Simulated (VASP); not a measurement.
# CsRb3 (P1) in VASP: notebook, part 2 of 2

VASP 6.6.1.

## 3. Single point, PBEsol

The input, INCAR:

```
  ALGO = Normal
  EDIFF = 1E-6
  ENCUT = 520
  GGA = PS
  ISIF = 2
  ISMEAR = -1
  LASPH = True
  LCHARG = False
  LREAL = False
  LWAVE = False
  NBANDS = 26
  NELM = 100
  PREC = Accurate
  SIGMA = 0.1
```

The input, KPOINTS:

```
k-points
0
Gamma
  2 2 2
```

The input, POSCAR:

```
CsRb3
1.0
    7.3792500000      0.1929400000     -0.0936200000
    0.1929400000      7.4785800000     -0.0076300000
   -0.0936200000     -0.0076300000      7.4465700000
Cs Rb
1 3
Direct
    0.9997300000      0.0038900000      0.0011900000
    0.0051981408      0.5001225133      0.5024385078
    0.4976400000      0.9989500000      0.5023800000
    0.5009100000      0.5051900000      0.9983900000
```

Potentials or basis: VASP PAW PBE potentials, release 64 (Cs_sv, Rb_sv).

Command:

```
$ cat potpaw_PBE.64/Cs_sv/POTCAR potpaw_PBE.64/Rb_sv/POTCAR > POTCAR
$ mpirun -np 1 vasp_std > vasp.out
```

OUTCAR:

```text
EDIFF = 1E-6
   ENCUT = 520
   GGA = PS
   ISIF = 2
   ISMEAR = -1
   LASPH = True
   LREAL = False
   NELM = 100
   PREC = Accurate

 ion  position               nearest neighbor table
   1  1.000  0.004  0.001-
   2  0.005  0.500  0.502-   3 5.09   4 5.13   3 5.15   4 5.22   4 5.31   4 5.31   3 5.34   3 5.44

   3  0.498  0.999  0.502-   2 5.09   2 5.15   4 5.23   4 5.26   4 5.28   4 5.34   2 5.34   2 5.44

   4  0.501  0.505  0.998-   2 5.13   2 5.22   3 5.23   3 5.26   3 5.28   2 5.31   2 5.31   3 5.34

  LATTYP: Found a triclinic cell.
 ALAT       =     7.3823655498
 B/A-ratio  =     1.0133706137
 C/A-ratio  =     1.0087772464
 COS(alpha) =     0.0023682535
 COS(beta)  =     0.0252732659
 COS(gamma) =     0.0519190175

  Lattice vectors:

 A1 = (  -7.3792500000,  -0.1929400000,   0.0936200000)
 A2 = (  -0.1929400000,  -7.4785800000,   0.0076300000)
 A3 = (  -0.0936200000,  -0.0076300000,   7.4465700000)

Analysis of symmetry for initial positions (statically):
=====================================================================
 Subroutine PRICEL returns:
 Original cell was already a primitive cell.

 Routine SETGRP: Setting up the symmetry group for a
 triclinic supercell.

 Subroutine GETGRP returns: Found  1 space group operations
 (whereof  1 operations were pure point group operations)
 out of a pool of  2 trial point group operations.

The static configuration has the point symmetry C_1 .

Analysis of symmetry for dynamics (positions and initial velocities):
=====================================================================
 Subroutine PRICEL returns:
 Original cell was already a primitive cell.

 Routine SETGRP: Setting up the symmetry group for a
 triclinic supercell.

 Subroutine GETGRP returns: Found  1 space group operations
 (whereof  1 operations were pure point group operations)
 out of a pool of  2 trial point group operations.

The dynamic configuration has the point symmetry C_1 .

 Subroutine INISYM returns: Found  1 space group operations
 (whereof  1 operations are pure point group operations),
 and found     1 'primitive' translations

----------------------------------------------------------------------------------------

                                     Primitive cell

  volume of cell :     410.6058

  direct lattice vectors                    reciprocal lattice vectors
     7.379250000  0.192940000 -0.093620000     0.135628157 -0.003497337  0.001701565
     0.192940000  7.478580000 -0.007630000    -0.003497337  0.133805547  0.000093132
    -0.093620000 -0.007630000  7.446570000     0.001701565  0.000093132  0.134311503

  length of vectors
     7.382365550  7.481072308  7.447162392     0.135683911  0.133851277  0.134322314

  position of ions in fractional coordinates (direct lattice)
     0.999730000  0.003890000  0.001190000
     0.005198141  0.500122513  0.502438508
     0.497640000  0.998950000  0.502380000
     0.500910000  0.505190000  0.998390000

  ion indices of the primitive-cell ions
   primitive index   ion index
                 1           1
                 2           2
                 3           3
                 4           4

----------------------------------------------------------------------------------------

 KPOINTS: k-points

Automatic generation of k-mesh.
 Grid dimensions read from file:
 generate k-points for:    2    2    2

 Generating k-lattice:

  Cartesian coordinates                     Fractional coordinates (reciprocal lattice)
     0.067814078 -0.001748668  0.000850783     0.500000000  0.000000000  0.000000000
    -0.001748668  0.066902773  0.000046566    -0.000000000  0.500000000  0.000000000
     0.000850783  0.000046566  0.067155752     0.000000000  0.000000000  0.500000000

  Length of vectors
     0.067841955  0.066925639  0.067161157

  Shift w.r.t. Gamma in fractional coordinates (k-lattice)
     0.000000000  0.000000000  0.000000000

 Subroutine IBZKPT returns following result:
 ===========================================

 Found      8 irreducible k-points:

 Following reciprocal coordinates:
            Coordinates               Weight
  0.000000  0.000000  0.000000      1.000000
  0.500000 -0.000000  0.000000      1.000000
  0.000000  0.500000 -0.000000      1.000000
  0.500000  0.500000 -0.000000      1.000000
 -0.000000  0.000000  0.500000      1.000000
  0.500000 -0.000000  0.500000      1.000000
 -0.000000  0.500000  0.500000      1.000000
  0.500000  0.500000  0.500000      1.000000
   k-points           NKPTS =      8   k-points in BZ     NKDIM =      8   number of bands    NBANDS=     26
   number of dos      NEDOS =    301   number of ions     NIONS =      4
   total plane-waves  NPLWV = 175616
   dimension x,y,z NGX =    56 NGY =   56 NGZ =   56
   dimension x,y,z NGXF=   112 NGYF=  112 NGZF=  112
   ions per type =               1   3
   NGX,Y,Z   is equivalent  to a cutoff of  12.61, 12.44, 12.50 a.u.
   NGXF,Y,Z  is equivalent  to a cutoff of  25.22, 24.89, 25.00 a.u.
 SYSTEM =  unknown system
   PREC   = accura    normal or accurate (medium, high low for compatibility)
   ISTART =      0    job   : 0-new  1-cont  2-samecut
   ICHARG =      2    charge: 1-file 2-atom 10-const
   ISPIN  =      1    spin polarized calculation?
   LNONCOLLINEAR =      F non collinear calculations
   LSORBIT =      F    spin-orbit coupling
   LASPH  =      T    aspherical Exc in radial PAW
   ENCUT  =  520.0 eV  38.22 Ry    6.18 a.u.  13.73 13.91 13.85*2*pi/ulx,y,z
   NELM   =    100;   NELMIN=  2; NELMDL= -5     # of ELM steps
   EDIFF  = 0.1E-05   stopping-criterion for ELM
   LREAL  =      F    real-space projection
   EDIFFG = 0.1E-04   stopping-criterion for IOM
   NSW    =      0    number of steps for IOM
   IBRION =     -1    ionic relax: 0-MD 1-quasi-New 2-CG
   NFREE  =      0    steps in history (QN), initial steepest desc. (CG)
   ISIF   =      2    stress and relaxation
   ISYM   =      2    0-nonsym 1-usesym 2-fastsym
   POTIM  = 0.5000    time-step for ionic-motion
   TEBEG  =    0.0;   TEEND  =   0.0 temperature during run
   PSTRESS=    0.0 pullay stress
   NELECT =      36.0000    total number of electrons
   NUPDOWN=      -1.0000    fix difference up-down
   EMIN   =  10.00;   EMAX   =-10.00  energy-range for DOS
   EFERMI =   0.00;   METHOD = LEGACY
   ISMEAR =    -1;   SIGMA  =   0.10  broadening in eV -4-tet -1-fermi 0-gaus
   EFERMI_NEDOS =   21; number of points for ismear=-14 and -15
   IALGO  =     38    algorithm
   IMIX   =      4    mixing-type and parameters
     AMIX     =   0.40;   BMIX     =  1.00
     AMIX_MAG =   1.60;   BMIX_MAG =  1.00
  volume/ion in A,a.u.               =     102.65       692.73
  Fermi-wavevector in a.u.,A,eV,Ry     =   0.727278  1.374357  7.196580  0.528934
  Thomas-Fermi vector in A             =   1.818462
   LORBIT       =      0    0 simple, 1 ext, 2 COOP (PROOUT), +10 PAW based schemes
   GGA     = PS    functional components
   LHFCALC =     F    Hartree Fock is set to
   AEXX    =    0.0000 exact exchange contribution
   IVDW    =     0    specifies the selected vdW correction
   LEPSILON=     F    determine dielectric tensor
   LRPA    =     F    only Hartree local field effects (RPA)
 non-spin polarized calculation
  energy-cutoff  :      520.00
  volume of cell :      410.61
 maximum number of plane-waves:     11084
 NGX is ok and might be reduce to    56
   NGX = 27   NGY = 27   NGZ = 27

 number of electron      35.9999999 magnetization

 Free energy of the ion-electron system (eV)
  ---------------------------------------------------
  ext. energy  EPLUGINS =         0.00000000
  ---------------------------------------------------
  free energy    TOTEN  =        -4.01384117 eV

  energy without entropy =       -3.81149082  energy(sigma->0) =       -3.91266600

 E-fermi :  -0.2151     XC(G=0):  -5.3677

 val. band max:       -0.2158651152   @ k =   0.5000   0.5000  -0.0000
 cond. band min:      -0.1152954868   @ k =   0.5000   0.5000   0.5000
 fundamental gap:      0.1005696284
 Fermi energy:        -0.2150512568

 k-point     1 :       0.0000    0.0000    0.0000
  band No.  band energies     occupation
      1     -28.9519      2.00000
      2     -28.9494      2.00000
      3     -28.9482      2.00000
      4     -23.8925      2.00000
      5     -13.0627      2.00000
      6     -13.0605      2.00000
[... 221 lines left out ...]
     25       2.5636      0.00000
     26       2.6057      0.00000

------------------------ aborting loop because EDIFF is reached ----------------------------------------

  FORCE on cell =-STRESS in cart. coord.  units (eV):
  Direction    XX          YY          ZZ          XY          YZ          ZX
  --------------------------------------------------------------------------------------
  -------------------------------------------------------------------------------------
  Total       -0.4490393     -0.4793217     -0.4524987     -0.0661485      0.0004035      0.0274967
  in kB       -1.7521443     -1.8703056     -1.7656427     -0.2581103      0.0015743      0.1072919
  external PRESSURE =      -1.7960309 kB  Pullay stress =       0.0000000 kB

 VOLUME and BASIS-vectors are now :
 -----------------------------------------------------------------------------
  energy-cutoff  :      520.00
  volume of cell :      410.61
      direct lattice vectors                 reciprocal lattice vectors
     7.379250000  0.192940000 -0.093620000     0.135628157 -0.003497337  0.001701565
     0.192940000  7.478580000 -0.007630000    -0.003497337  0.133805547  0.000093132
    -0.093620000 -0.007630000  7.446570000     0.001701565  0.000093132  0.134311503

 POSITION                                       TOTAL-FORCE (eV/Angst)
 -----------------------------------------------------------------------------------
      7.37790      0.22197     -0.08476        -0.002089     -0.002330      0.001991
      0.08781      3.73738      3.73714        -0.008057      0.005173     -0.004479
      3.81791      7.56291      3.68680         0.008627      0.003236     -0.003901
      3.70034      3.86713      7.38383         0.001520     -0.006078      0.006389
 -----------------------------------------------------------------------------------
    total drift:                               -0.000014      0.000046     -0.000101

  FREE ENERGIE OF THE ION-ELECTRON SYSTEM (eV)
  ---------------------------------------------------
  free  energy   TOTEN  =        -4.0138411714 eV

  energy  without entropy=       -3.8114908190  energy(sigma->0) =       -3.91266600
```

OSZICAR:

```text
N       E                     dE             d eps       ncg     rms          rms(c)
DAV:   1     0.272584551447E+03    0.27258E+03   -0.13063E+04   416   0.105E+03
DAV:   2     0.325356258042E+02   -0.24005E+03   -0.23486E+03   608   0.214E+02
DAV:   3    -0.287019282997E+01   -0.35406E+02   -0.35030E+02   602   0.762E+01
DAV:   4    -0.396445168138E+01   -0.10943E+01   -0.10906E+01   526   0.156E+01
DAV:   5    -0.401154310333E+01   -0.47091E-01   -0.47084E-01   648   0.264E+00    0.172E+00
DAV:   6    -0.401194977745E+01   -0.40667E-03   -0.12549E-02   540   0.536E-01    0.104E+00
DAV:   7    -0.401344425033E+01   -0.14945E-02   -0.13436E-02   534   0.492E-01    0.859E-02
DAV:   8    -0.401381554992E+01   -0.37130E-03   -0.81690E-04   516   0.140E-01    0.251E-02
DAV:   9    -0.401383949415E+01   -0.23944E-04   -0.27379E-05   654   0.263E-02    0.921E-03
DAV:  10    -0.401384118460E+01   -0.16905E-05   -0.11974E-05   506   0.156E-02    0.192E-03
DAV:  11    -0.401384117140E+01    0.13196E-07   -0.68337E-07   346   0.381E-03
   1 F= -.40138412E+01 E0= -.39126660E+01  d E =-.202350E+00
```

stdout:

```text
POSCAR found type information on POSCAR CsRb
 POSCAR found :  2 types and       4 ions
 scaLAPACK will be used
 -----------------------------------------------------------------------------
|                                                                             |
|                                                                             |
|     You enforced a specific xc type in the INCAR file but a different       |
|     I HOPE YOU KNOW WHAT YOU ARE DOING!                                     |
|                                                                             |
 -----------------------------------------------------------------------------

 LDA part: xc-table for (Slater+PW92), standard interpolation
 POSCAR, INCAR and KPOINTS ok, starting setup
 FFT: planning ... GRIDC
 FFT: planning ... GRID_SOFT
 FFT: planning ... GRID
 WAVECAR not read
 entering main loop
```

It took 2.4 min on 1 thread of Intel Xeon 8259CL, shared host; peak memory 0.43 GiB.

What came out:

```
Free energy            : -4.0138 eV
Pressure               : -0.2 GPa
Largest force          : 0.011 eV/Å
Band gap on the k mesh : zero (bands 18 and 19 overlap by 0.69 eV)
```

Forces on the atoms (eV/Å):
```
Cs  -0.002 -0.002  0.002
Rb  -0.008  0.005 -0.004
Rb   0.009  0.003 -0.004
Rb   0.002 -0.006  0.006
```

Caveat: the k points lie up to 0.43 Å⁻¹ apart, too coarse for converged energies and pressures of a metal; the PAW data sets were made with another functional, which shifts forces and pressure a little; spin-orbit coupling is left out, which moves the levels of the heavy elements.

## 4. Single point, PBEsol

The input, INCAR:

```
  PREC = Accurate
  ENCUT = 520
  EDIFF = 1E-7
  ISMEAR = -1
  SIGMA = 0.1
  LREAL = False
  LASPH = True
  NELM = 80
  ALGO = Normal
  ISIF = 2
  LWAVE = False
  LCHARG = False
  GGA = PS
  NBANDS = 26
```

The input, KPOINTS:

```
regular mesh
0
Gamma
  2 2 2
```

POSCAR, as its differences from that of step 3:

```diff
@@ -9,3 +9,3 @@
     0.9997300000      0.0038900000      0.0011900000
-    0.0051981408      0.5001225133      0.5024385078
+    0.0038418592      0.5001574867      0.5024214922
     0.4976400000      0.9989500000      0.5023800000
```

Command:

```
$ cat potpaw_PBE.64/Cs_sv/POTCAR potpaw_PBE.64/Rb_sv/POTCAR > POTCAR
$ mpirun -np 1 vasp_std > vasp.out
```

Run time: 2.3 min. Hardware: 1 thread of Intel Xeon 8259CL, shared host; peak memory 0.42 GiB.

Results (log left out):

```yaml
Free_energy: -4.0139 eV
Pressure: -0.2 GPa
Largest_force: 0.009 eV/Å
Band_gap_on_the_k_mesh: zero (bands 18 and 19 overlap by 0.69 eV)
```

Forces on the atoms (eV/Å):
```
Cs  -0.002 -0.002  0.002
Rb  -0.006  0.005 -0.004
Rb   0.007  0.004 -0.004
Rb   0.000 -0.006  0.006
```

Levels at points of the mesh, in eV from the Fermi level:
```
           k point  band 16  band 17  band 18  band 19  band 20  band 21
(0.00, 0.00, 0.00)   -10.46    -1.66     0.59     0.61     0.95     1.47
(0.50, 0.00, 0.00)   -10.46    -0.83    -0.81     1.05     1.39     1.40
(0.00, 0.50, 0.00)   -10.46    -0.85    -0.84     1.05     1.39     1.40
(0.50, 0.50, 0.00)   -10.46    -0.21    -0.16    -0.01     0.00     1.63
(0.00, 0.00, 0.50)   -10.46    -0.84    -0.83     1.06     1.38     1.40
(0.50, 0.00, 0.50)   -10.46    -0.19    -0.11    -0.04    -0.02     1.62
(0.00, 0.50, 0.50)   -10.46    -0.20    -0.10    -0.09    -0.05     1.65
(0.50, 0.50, 0.50)   -10.46     0.10     0.17     0.24     0.50     0.71
```

Caveat: the k points lie up to 0.43 Å⁻¹ apart, too coarse for converged energies and pressures of a metal; the PAW data sets were made with another functional, which shifts forces and pressure a little; spin-orbit coupling is left out, which moves the levels of the heavy elements.
